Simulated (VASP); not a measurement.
**KTmO3 under changes of volume**

One of the cells (17.525 Å³/atom); the others are scaled copies at fixed shape and fractional positions:

```xyz
5
Lattice="4.4416 0.0000 0.0000 0.0000 4.4416 0.0000 0.0000 0.0000 4.4416" Properties=species:S:1:pos:R:3 pbc="T T T"
Tm    2.2208    2.2208    2.2208
K     0.0000    0.0000    0.0000
O     0.0000    2.2208    2.2208
O     2.2208    0.0000    2.2208
O     2.2208    2.2208    0.0000
```

The cell comes from a database or a generator and needn't be the stable form of this composition.

```yaml
Program: VASP 6.6.1
Functional: PBE
Potentials_or_basis: VASP PAW PBE potentials, release 64 (Tm, K_sv, O)
Cutoff: 520 eV
k_mesh: 6 × 6 × 6
Occupations: fermi-dirac, width 0.05 eV
Spin: collinear spin, ferromagnetic start
Starting_moments: "[2.0, 0.0, 0.0, 0.0, 0.0] μB"
```

```csv
volume (Å³/atom),energy over the lowest point (meV/atom),pressure (GPa)
16.151,0.00,0.8
16.838,3.22,-2.3
17.525,?,?
17.869,29.56,-5.8
18.212,42.85,-6.7
```

Q: What does the run at 17.525 Å³/atom give?

A: Energy over the lowest point 18.36 meV/atom; pressure -4.8 GPa.

Worked out: A Birch-Murnaghan fit of order 2 (a polynomial in V^(-2/3)) to the other rows has its minimum at 16.32 Å³/atom with B0 = V·E''(V) = 76 GPa. It gives 18.28 meV/atom at 17.525 Å³/atom, against the run's 18.36, and -dE/dV = -4.7 GPa, against -4.8.

Energies are extrapolated to zero smearing.

Caveats: the magnetic or orbital state may not be the lowest; without U or exact exchange the f levels are misplaced, which can shift volumes.

Time and hardware: 5 timed runs behind this (PBE equation of state; inputs of 5 atoms) took 3.2 to 9.2 min of wall time each (median 8.1 min), on one MPI rank of Intel Xeon 6975P-C (Granite Rapids). Launch command: `mpirun -np 1 vasp_std > vasp.out`. The hosts were shared with other jobs, which can slow a run.
